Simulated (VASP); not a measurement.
# ZnS, projections on local functions: which settings are enough?

ZnS, F-43m (no. 216), 2 atoms in the cell. PBE, projections on local functions; PAW potentials Zn, S (PBE set). VASP 6.6.1.

Wanted: filling of the local functions (per spin) within 0.005.

POSCAR:
```
ZnS
1.0
    0.0000000000      2.7020000000      2.7020000000
    2.7020000000      0.0000000000      2.7020000000
    2.7020000000      2.7020000000      0.0000000000
Zn S
1 1
Direct
    0.7500000000      0.7500000000      0.7500000000
    0.0000000000      0.0000000000      0.0000000000
```

The series start from Cutoff ENCUT (eV): 500; k mesh: 6 × 6 × 6. Each series keeps the choices made before it, and each single choice may use up half of a tolerance. Times cover all steps of a run.

## Cutoff ENCUT (eV)

| Cutoff ENCUT (eV) | Filling of the local functions (per spin), largest deviation | Time (s) |
|---|---|---|
| 300 | 0.0212 | 6.6 |
| 400 | 0.0107 | 9.3 |
| 500 | 0.0052 | 12 |
| 700 (reference) | 0.0000 | 15 |

Chosen: 700; the next looser run is off by more than half of the tolerance, so convergence isn't shown beyond this value.

## k mesh

| k mesh | Filling of the local functions (per spin), largest deviation | Time (s) |
|---|---|---|
| 4 × 4 × 4 | 0.0026 | 11 |
| 6 × 6 × 6 | 0.0003 | 15 |
| 9 × 9 × 9 (reference) | 0.0000 | 26 |

Chosen: 6 × 6 × 6, the loosest value from which every tighter one stays within half of the tolerance.

## All choices together

| Input | Filling of the local functions (per spin), largest deviation | Time (s) |
|---|---|---|
| program defaults, k points 0.5 per Å apart (naive) | 0.0252 | 3.8 |
| chosen settings | 0.0003 | 15 |
| reference settings throughout | 0.0000 | 26 |

The chosen settings stay within the tolerance of the reference run, but the reference itself isn't shown to be converged in: Cutoff ENCUT (eV).

## The input

INCAR.step1:
```
SYSTEM = ZnS
PREC = Accurate
ENCUT = 700
EDIFF = 1E-6
ISMEAR = 0
SIGMA = 0.02
LASPH = .TRUE.
LREAL = .FALSE.
ALGO = Normal
NELM = 120
LWAVE = .TRUE.
LCHARG = .FALSE.
NBANDS = 20
KPAR = 2
GGA = PE
```

INCAR.step2:
```
PREC = Accurate
ENCUT = 700
EDIFF = 1E-6
ISMEAR = 0
SIGMA = 0.02
LASPH = True
LREAL = False
ALGO = None
NELM = 1
LCHARG = False
NBANDS = 20
GGA = PE
ISTART = 1
LWAVE = False
LOCPROJ = "1 : s : Pr
1 : p : Pr
1 : d : Pr
2 : s : Pr
2 : p : Pr"
```

INCAR.step3:
```
PREC = Accurate
ENCUT = 700
EDIFF = 1E-6
ISMEAR = 0
SIGMA = 0.02
LASPH = True
LREAL = False
ALGO = None
NELM = 1
LCHARG = False
NBANDS = 20
GGA = PE
ISTART = 1
LWAVE = False
LOCPROJ = "1 : s : Hy 1 2.0
1 : p : Hy 1 2.0
1 : d : Hy 1 2.0
2 : s : Hy 1 2.0
2 : p : Hy 1 2.0"
```

KPOINTS:
```
Automatic mesh
0
Gamma
  6 6 6
  0 0 0
```

Commands (each step's output is kept before the next begins):
```
cat potpaw_PBE.64/Zn/POTCAR potpaw_PBE.64/S/POTCAR > POTCAR
cp INCAR.step1 INCAR
mpirun -np 2 vasp_std > vasp.out
cp INCAR.step2 INCAR
mpirun -np 1 vasp_std > vasp.out
cp INCAR.step3 INCAR
mpirun -np 1 vasp_std > vasp.out
```

Limits: VASP refuses the step with PAW projectors here (LPRJ_READER: function: 2 no projector for highest valence state with L=1 on species 1), and the others go on without it; the functions overlap and don't span all filled states, so the fillings needn't add up to the electrons.

The chosen input took VASP 6.6.1 15 s on 2 cores (Intel Xeon Platinum 8488C (Sapphire Rapids)), a shared host.
